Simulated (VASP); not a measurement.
# GdZn (Pm-3m) in VASP: a series of runs

Runs on GdZn. Level: PBEsol. Tasks: single point.

All numbers are computed with VASP 6.6.1; they aren't measurements. Logs are shortened: lines on timing, memory, paths and dates and some standing lists are left out, and cuts for length are marked.

### 1 The cell of the first run

The structure is cubic, space group Pm-3m (No. 221). Conventional cell: a = 3.618 Å, b = 3.618 Å, c = 3.618 Å, α = 90.00°, β = 90.00°, γ = 90.00°. Gd (site symmetry m-3m) has 8 Zn at 3.13 Å and 6 Gd at 3.62 Å within 4.1 Å. Within 4.1 Å of Zn (site symmetry m-3m) lie 8 Gd at 3.13 Å and 6 Zn at 3.62 Å.

### 2 Single point, PBEsol, collinear spin, ferromagnetic start

The input, INCAR:

```
SYSTEM = GdZn
PREC = Accurate
ENCUT = 600
EDIFF = 1E-6
ISMEAR = -1
SIGMA = 0.05
LREAL = .FALSE.
LASPH = .TRUE.
NELM = 200
ALGO = Normal
ISIF = 2
LWAVE = .FALSE.
LCHARG = .FALSE.
ISPIN = 2
MAGMOM = 7 0
LORBIT = 11
LMAXMIX = 6
GGA = PS
NBANDS = 26
GGA_COMPAT = .FALSE.
```

The input, KPOINTS:

```
regular mesh
0
G
  5 5 5
  0 0 0
```

The input, POSCAR:

```
GdZn
1.0
    3.6180000000      0.0000000000      0.0000000000
    0.0000000000      3.6180000000      0.0000000000
    0.0000000000      0.0000000000      3.6180000000
Gd Zn
1 1
Direct
    0.0000000000      0.0000000000      0.0000000000
    0.5000000000      0.5000000000      0.5000000000
```

Potentials or basis: VASP PAW PBE potentials, release 64 (Gd, Zn).

On the command line:

```
> cat potpaw_PBE.64/Gd/POTCAR potpaw_PBE.64/Zn/POTCAR > POTCAR
> mpirun -np 1 vasp_std > vasp.out
```

OUTCAR:

```text
SYSTEM = GdZn
   PREC = Accurate
   ENCUT = 600
   EDIFF = 1E-6
   ISMEAR = -1
   LREAL = .FALSE.
   LASPH = .TRUE.
   NELM = 200
   ISIF = 2
   ISPIN = 2
   LORBIT = 11
   GGA = PS

 ion  position               nearest neighbor table
   1  0.000  0.000  0.000-   2 3.13   2 3.13   2 3.13   2 3.13   2 3.13   2 3.13   2 3.13   2 3.13

   2  0.500  0.500  0.500-   1 3.13   1 3.13   1 3.13   1 3.13   1 3.13   1 3.13   1 3.13   1 3.13

  LATTYP: Found a simple cubic cell.
 ALAT       =     3.6180000000

  Lattice vectors:

 A1 = (   3.6180000000,   0.0000000000,   0.0000000000)
 A2 = (   0.0000000000,   3.6180000000,   0.0000000000)
 A3 = (   0.0000000000,   0.0000000000,   3.6180000000)

Analysis of symmetry for initial positions (statically):
=====================================================================
 Subroutine PRICEL returns:
 Original cell was already a primitive cell.

 Routine SETGRP: Setting up the symmetry group for a
 simple cubic supercell.

 Subroutine GETGRP returns: Found 48 space group operations
 (whereof 48 operations were pure point group operations)
 out of a pool of 48 trial point group operations.

The static configuration has the point symmetry O_h .

Analysis of symmetry for dynamics (positions and initial velocities):
=====================================================================
 Subroutine PRICEL returns:
 Original cell was already a primitive cell.

 Routine SETGRP: Setting up the symmetry group for a
 simple cubic supercell.

 Subroutine GETGRP returns: Found 48 space group operations
 (whereof 48 operations were pure point group operations)
 out of a pool of 48 trial point group operations.

The dynamic configuration has the point symmetry O_h .

Analysis of structural, dynamic, and magnetic symmetry:
=====================================================================
 Subroutine PRICEL returns:
 Original cell was already a primitive cell.

 Routine SETGRP: Setting up the symmetry group for a
 simple cubic supercell.

 Subroutine GETGRP returns: Found 48 space group operations
 (whereof 48 operations were pure point group operations)
 out of a pool of 48 trial point group operations.

The overall configuration has the point symmetry O_h .

 Subroutine INISYM returns: Found 48 space group operations
 (whereof 48 operations are pure point group operations),
 and found     1 'primitive' translations

----------------------------------------------------------------------------------------

                                     Primitive cell

  volume of cell :      47.3593

  direct lattice vectors                    reciprocal lattice vectors
     3.618000000  0.000000000  0.000000000     0.276395799  0.000000000  0.000000000
     0.000000000  3.618000000  0.000000000     0.000000000  0.276395799  0.000000000
     0.000000000  0.000000000  3.618000000     0.000000000  0.000000000  0.276395799

  length of vectors
     3.618000000  3.618000000  3.618000000     0.276395799  0.276395799  0.276395799

  position of ions in fractional coordinates (direct lattice)
     0.000000000  0.000000000  0.000000000
     0.500000000  0.500000000  0.500000000

  ion indices of the primitive-cell ions
   primitive index   ion index
                 1           1
                 2           2

----------------------------------------------------------------------------------------

 KPOINTS: regular mesh

Automatic generation of k-mesh.
 Grid dimensions read from file:
 generate k-points for:    5    5    5

 Generating k-lattice:

  Cartesian coordinates                     Fractional coordinates (reciprocal lattice)
     0.055279160  0.000000000  0.000000000     0.200000000  0.000000000  0.000000000
     0.000000000  0.055279160  0.000000000     0.000000000  0.200000000  0.000000000
     0.000000000  0.000000000  0.055279160     0.000000000  0.000000000  0.200000000

  Length of vectors
     0.055279160  0.055279160  0.055279160

  Shift w.r.t. Gamma in fractional coordinates (k-lattice)
     0.000000000  0.000000000  0.000000000

 Subroutine IBZKPT returns following result:
 ===========================================

 Found     10 irreducible k-points:

 Following reciprocal coordinates:
            Coordinates               Weight
  0.000000  0.000000  0.000000      1.000000
  0.200000  0.000000  0.000000      6.000000
  0.400000  0.000000  0.000000      6.000000
  0.200000  0.200000  0.000000     12.000000
  0.400000  0.200000  0.000000     24.000000
  0.400000  0.400000  0.000000     12.000000
  0.200000  0.200000  0.200000      8.000000
  0.400000  0.200000  0.200000     24.000000
  0.400000  0.400000  0.200000     24.000000
  0.400000  0.400000  0.400000      8.000000
   k-points           NKPTS =     10   k-points in BZ     NKDIM =     10   number of bands    NBANDS=     26
   number of dos      NEDOS =    301   number of ions     NIONS =      2
   total plane-waves  NPLWV =  27000
   dimension x,y,z NGX =    30 NGY =   30 NGZ =   30
   dimension x,y,z NGXF=    60 NGYF=   60 NGZF=   60
   ions per type =               1   1
   NGX,Y,Z   is equivalent  to a cutoff of  13.78, 13.78, 13.78 a.u.
   NGXF,Y,Z  is equivalent  to a cutoff of  27.57, 27.57, 27.57 a.u.
 SYSTEM =  GdZn
   PREC   = accura    normal or accurate (medium, high low for compatibility)
   ISTART =      0    job   : 0-new  1-cont  2-samecut
   ICHARG =      2    charge: 1-file 2-atom 10-const
   ISPIN  =      2    spin polarized calculation?
   LNONCOLLINEAR =      F non collinear calculations
   LSORBIT =      F    spin-orbit coupling
   LASPH  =      T    aspherical Exc in radial PAW
   ENCUT  =  600.0 eV  44.10 Ry    6.64 a.u.   7.23  7.23  7.23*2*pi/ulx,y,z
   NELM   =    200;   NELMIN=  2; NELMDL= -5     # of ELM steps
   EDIFF  = 0.1E-05   stopping-criterion for ELM
   LREAL  =      F    real-space projection
   EDIFFG = 0.1E-04   stopping-criterion for IOM
   NSW    =      0    number of steps for IOM
   IBRION =     -1    ionic relax: 0-MD 1-quasi-New 2-CG
   NFREE  =      0    steps in history (QN), initial steepest desc. (CG)
   ISIF   =      2    stress and relaxation
   ISYM   =      2    0-nonsym 1-usesym 2-fastsym
   POTIM  = 0.5000    time-step for ionic-motion
   TEBEG  =    0.0;   TEEND  =   0.0 temperature during run
   PSTRESS=    0.0 pullay stress
   NELECT =      30.0000    total number of electrons
   NUPDOWN=      -1.0000    fix difference up-down
   EMIN   =  10.00;   EMAX   =-10.00  energy-range for DOS
   EFERMI =   0.00;   METHOD = LEGACY
   ISMEAR =    -1;   SIGMA  =   0.05  broadening in eV -4-tet -1-fermi 0-gaus
   EFERMI_NEDOS =   21; number of points for ismear=-14 and -15
   IALGO  =     38    algorithm
   IMIX   =      4    mixing-type and parameters
     AMIX     =   0.40;   BMIX     =  1.00
     AMIX_MAG =   1.60;   BMIX_MAG =  1.00
  volume/ion in A,a.u.               =      23.68       159.80
  Fermi-wavevector in a.u.,A,eV,Ry     =   1.405983  2.656922 26.895830  1.976788
  Thomas-Fermi vector in A             =   2.528389
   LORBIT       =     11    0 simple, 1 ext, 2 COOP (PROOUT), +10 PAW based schemes
   GGA     = PS    functional components
   LHFCALC =     F    Hartree Fock is set to
   AEXX    =    0.0000 exact exchange contribution
   IVDW    =     0    specifies the selected vdW correction
   LEPSILON=     F    determine dielectric tensor
   LRPA    =     F    only Hartree local field effects (RPA)
 spin polarized calculation
  energy-cutoff  :      600.00
  volume of cell :       47.36
 maximum number of plane-waves:      1594
 NGX is ok and might be reduce to    30
   NGX = 15   NGY = 15   NGZ = 15

 number of electron      29.9999999 magnetization       7.5872610

 Free energy of the ion-electron system (eV)
  ---------------------------------------------------
  ext. energy  EPLUGINS =         0.00000000
  ---------------------------------------------------
  free energy    TOTEN  =       -14.27506072 eV

  energy without entropy =      -14.25513434  energy(sigma->0) =      -14.26509753

 E-fermi :   2.7907     XC(G=0): -10.7232

 val. band max:        2.7645512469   @ k =   0.2000   0.2000   0.0000
 cond. band min:       2.8190937497   @ k =   0.4000   0.2000   0.2000
 fundamental gap:      0.0545425028
 Fermi energy:         2.7906586010

 spin component 1

 k-point     1 :       0.0000    0.0000    0.0000
  band No.  band energies     occupation
      1     -42.3705      1.00000
      2     -19.6095      1.00000
      3     -19.6095      1.00000
      4     -19.6095      1.00000
      5      -4.3413      1.00000
      6      -4.3264      1.00000
[... 18 lines left out ...]
     25       7.4789      0.00000
     26      10.9597      0.00000
[... 237 lines left out ...]
      3     -19.8712      1.00000
      4     -19.8712      1.00000
      5      -4.2399      1.00000
      6      -4.2083      1.00000
[... 18 lines left out ...]
     25      10.0475      0.00000
     26      12.1562      0.00000
 Fermi energy:         2.7906586010

 spin component 2

 k-point     1 :       0.0000    0.0000    0.0000
  band No.  band energies     occupation
      1     -39.1749      1.00000
      2     -17.2478      1.00000
      3     -17.2478      1.00000
      4     -17.2478      1.00000
      5      -4.2828      1.00000
      6      -4.2828      1.00000
[... 18 lines left out ...]
     25       8.1523      0.00000
     26      11.7844      0.00000
[... 238 lines left out ...]
      4     -17.5582      1.00000
      5      -4.2113      1.00000
      6      -4.1802      1.00000
[... 18 lines left out ...]
     25      11.3430      0.00000
     26      13.2767      0.00000

------------------------ aborting loop because EDIFF is reached ----------------------------------------

  FORCE on cell =-STRESS in cart. coord.  units (eV):
  Direction    XX          YY          ZZ          XY          YZ          ZX
  --------------------------------------------------------------------------------------
  -------------------------------------------------------------------------------------
  Total       -1.0905364     -1.0905364     -1.0905364      0.0000000      0.0000000     -0.0000000
  in kB      -36.8930921    -36.8930921    -36.8930921      0.0000000      0.0000000     -0.0000000
  external PRESSURE =     -36.8930921 kB  Pullay stress =       0.0000000 kB

 VOLUME and BASIS-vectors are now :
 -----------------------------------------------------------------------------
  energy-cutoff  :      600.00
  volume of cell :       47.36
      direct lattice vectors                 reciprocal lattice vectors
     3.618000000  0.000000000  0.000000000     0.276395799  0.000000000  0.000000000
     0.000000000  3.618000000  0.000000000     0.000000000  0.276395799  0.000000000
     0.000000000  0.000000000  3.618000000     0.000000000  0.000000000  0.276395799

 POSITION                                       TOTAL-FORCE (eV/Angst)
 -----------------------------------------------------------------------------------
      0.00000      0.00000      0.00000         0.000000      0.000000      0.000000
      1.80900      1.80900      1.80900         0.000000      0.000000      0.000000
 -----------------------------------------------------------------------------------
    total drift:                                0.000000      0.000000      0.000000

  FREE ENERGIE OF THE ION-ELECTRON SYSTEM (eV)
  ---------------------------------------------------
  free  energy   TOTEN  =       -14.2750607162 eV

  energy  without entropy=      -14.2551343408  energy(sigma->0) =      -14.26509753

 total charge

# of ion       s       p       d       f       tot
--------------------------------------------------
    1        2.046   5.570   0.557   7.005  15.178
    2        0.677   0.392   9.689   0.000  10.759
--------------------------------------------------
tot          2.724   5.963  10.246   7.005  25.937

 magnetization (x)

# of ion       s       p       d       f       tot
--------------------------------------------------
    1        0.002  -0.055   0.215   6.789   6.951
    2       -0.022   0.040   0.012   0.000   0.029
--------------------------------------------------
tot         -0.021  -0.015   0.227   6.789   6.980
```

Run time: 57 s. Hardware: 1 thread of Intel Xeon Platinum 8375C at 2.90GHz (Ice Lake), shared host; peak memory 0.21 GiB.

What came out:

```yaml
Free_energy: -14.2751 eV
Pressure: -3.7 GPa
Net_moment: 7.59 μB per cell
Site_moments: Gd +6.95; Zn +0.03 μB
Valence_electrons_inside_the_program's_atomic_spheres: Gd 15.18; Zn 10.76
```

Caveat: the cell stands under tension; the PAW data sets were made with another functional, which shifts forces and pressure a little; spin-orbit coupling is left out, which moves the levels of the heavy elements; semilocal functionals describe open f shells poorly, which spoils levels, moments and volumes. The state reached can hang on the start; a lower one may exist.

### 3 Single point, PBEsol, non-collinear spin, typed start, spin-orbit coupling

Edit INCAR of step 2 so:

```diff
@@ -13,8 +13,9 @@
 LCHARG = .FALSE.
-ISPIN = 2
-MAGMOM = 7 0
+MAGMOM = 4.041 4.041 4.041 0 0 0
 LORBIT = 11
+LSORBIT = .TRUE.
+GGA_COMPAT = .FALSE.
+LORBMOM = .TRUE.
 LMAXMIX = 6
 GGA = PS
-NBANDS = 26
-GGA_COMPAT = .FALSE.
+NBANDS = 42
```

KPOINTS is that of step 2.

POSCAR is that of step 2.

Potentials or basis: VASP PAW PBE potentials, release 64 (Gd, Zn).

On the command line:

```
> cat potpaw_PBE.64/Gd/POTCAR potpaw_PBE.64/Zn/POTCAR > POTCAR
> mpirun -np 1 vasp_ncl > vasp.out
```

OUTCAR:

```text
SYSTEM = GdZn
   PREC = Accurate
   ENCUT = 600
   EDIFF = 1E-6
   ISMEAR = -1
   LREAL = .FALSE.
   LASPH = .TRUE.
   NELM = 200
   ISIF = 2
   LORBIT = 11
   LSORBIT = .TRUE.
   GGA = PS

 ion  position               nearest neighbor table
   1  0.000  0.000  0.000-   2 3.13   2 3.13   2 3.13   2 3.13   2 3.13   2 3.13   2 3.13   2 3.13

   2  0.500  0.500  0.500-   1 3.13   1 3.13   1 3.13   1 3.13   1 3.13   1 3.13   1 3.13   1 3.13
[... 1328 lines left out ...]
    -0.0008244    -0.0002061     0.0000000    -0.0002061     0.0000000
 l=   3
     0.0000000     0.0000000     0.0000000     0.0000000     0.0000000     0.0000000     0.0000000
     0.0000000     0.0000000     0.0000000     0.0000000     0.0000000     0.0000000     0.0000000
     0.0000000     0.0000000     0.0000000     0.0000000     0.0000000     0.0000000     0.0000000
     0.0000000     0.0000000     0.0000000     0.0000000     0.0000000     0.0000000     0.0000000
     0.0000000     0.0000000     0.0000000     0.0000000     0.0000000     0.0000000     0.0000000
     0.0000000     0.0000000     0.0000000     0.0000000     0.0000000     0.0000000     0.0000000
     0.0000000     0.0000000     0.0000000     0.0000000     0.0000000     0.0000000     0.0000000

 total charge

# of ion       s       p       d       f       tot
--------------------------------------------------
    1        2.046   5.591   0.555   7.011  15.203
    2        0.678   0.391   9.689   0.000  10.758
--------------------------------------------------
tot          2.724   5.982  10.245   7.011  25.961

 magnetization (x)

# of ion       s       p       d       f       tot
--------------------------------------------------
    1        0.001  -0.030   0.124   3.889   3.984
    2       -0.013   0.022   0.007   0.000   0.017
--------------------------------------------------
tot         -0.012  -0.007   0.131   3.889   4.000

 magnetization (y)

# of ion       s       p       d       f       tot
--------------------------------------------------
    1        0.001  -0.030   0.124   3.889   3.984
    2       -0.013   0.022   0.007   0.000   0.017
--------------------------------------------------
tot         -0.012  -0.007   0.131   3.889   4.000

 magnetization (z)

# of ion       s       p       d       f       tot
--------------------------------------------------
    1        0.001  -0.030   0.124   3.889   3.984
    2       -0.013   0.022   0.007   0.000   0.017
--------------------------------------------------
tot         -0.012  -0.007   0.131   3.889   4.000
```

Wall time 4.1 min (1 thread of Intel Xeon Platinum 8375C at 2.90GHz (Ice Lake), shared host); peak memory 0.35 GiB.

What came out:

```yaml
Free_energy: -14.9106 eV
Pressure: -3.9 GPa
Net_moment: 7.53 μB per cell
Valence_electrons_inside_the_program's_atomic_spheres: Gd 15.20; Zn 10.76
```

Moments on the atoms (μB; x, y, z):
```
Gd  3.98 3.98 3.98
Zn  0.02 0.02 0.02
```

Caveat: the cell stands under tension; the PAW data sets were made with another functional, which shifts forces and pressure a little; semilocal functionals describe open f shells poorly, which spoils levels, moments and volumes. The state reached can hang on the start; a lower one may exist.
